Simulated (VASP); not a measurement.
Wanted: the native input for a VASP 6.6.1 run.

- Task: relaxation of the atoms
- Functional: PBEsol
- Potentials or basis: VASP PAW PBE potentials, release 64 (Li_sv, Cd)
- Cutoff: 520 eV
- k mesh: 5 × 5 × 5
- Occupations: gaussian, width 0.01 eV
- Spin: no spin polarisation
- Dipole correction: no
- Further INCAR settings: ALGO = Fast; EDIFF = 1e-06; IBRION = 2; EDIFFG = -0.01; NSW = 80

The structure of LiCd lies in POSCAR:

```
LiCd
1.0
    0.0000000000      3.3324200000      3.3324200000
    3.3324200000      0.0000000000      3.3324200000
    3.3324200000      3.3324200000      0.0000000000
Li Cd
2 2
Direct
    0.2500000000      0.2500000000      0.2500000000
    0.0000000000      0.0000000000      0.0000000000
    0.7500000000      0.7500000000      0.7500000000
    0.4924980000      0.5225060000      0.4924980000
```

The cell comes from a database or a generator and needn't be the stable form of this composition.

The input as run:

INCAR

```
SYSTEM = LiCd
PREC = Accurate
ENCUT = 520
EDIFF = 1E-6
ISMEAR = 0
SIGMA = 0.01
LREAL = .FALSE.
LASPH = .TRUE.
NELM = 100
ALGO = Fast
ISIF = 2
LWAVE = .FALSE.
LCHARG = .FALSE.
GGA = PS
IBRION = 2
NSW = 80
EDIFFG = -0.01
```

KPOINTS

```
Automatic mesh
0
G
  5 5 5
  0 0 0
```

Potentials or basis: VASP PAW PBE potentials, release 64 (Li_sv, Cd).

Command:

```sh
$ cat potpaw_PBE.64/Li_sv/POTCAR potpaw_PBE.64/Cd/POTCAR > POTCAR
$ mpirun -np 1 vasp_std > vasp.out
```

It gave:

* Energy gained by relaxing: 1.6 meV/atom
* Ionic steps: 8
* Largest force after relaxing: 0.008 eV/Å
* Band gap on the k mesh: none (metal or under the smearing width)

Caveat: the PAW data sets were made with another functional, which shifts forces and pressure a little.

Wall time 89 s on 1 thread of Intel(R) Xeon(R) 6975P-C (Granite Rapids), on a shared host, peak memory 0.21 GiB.
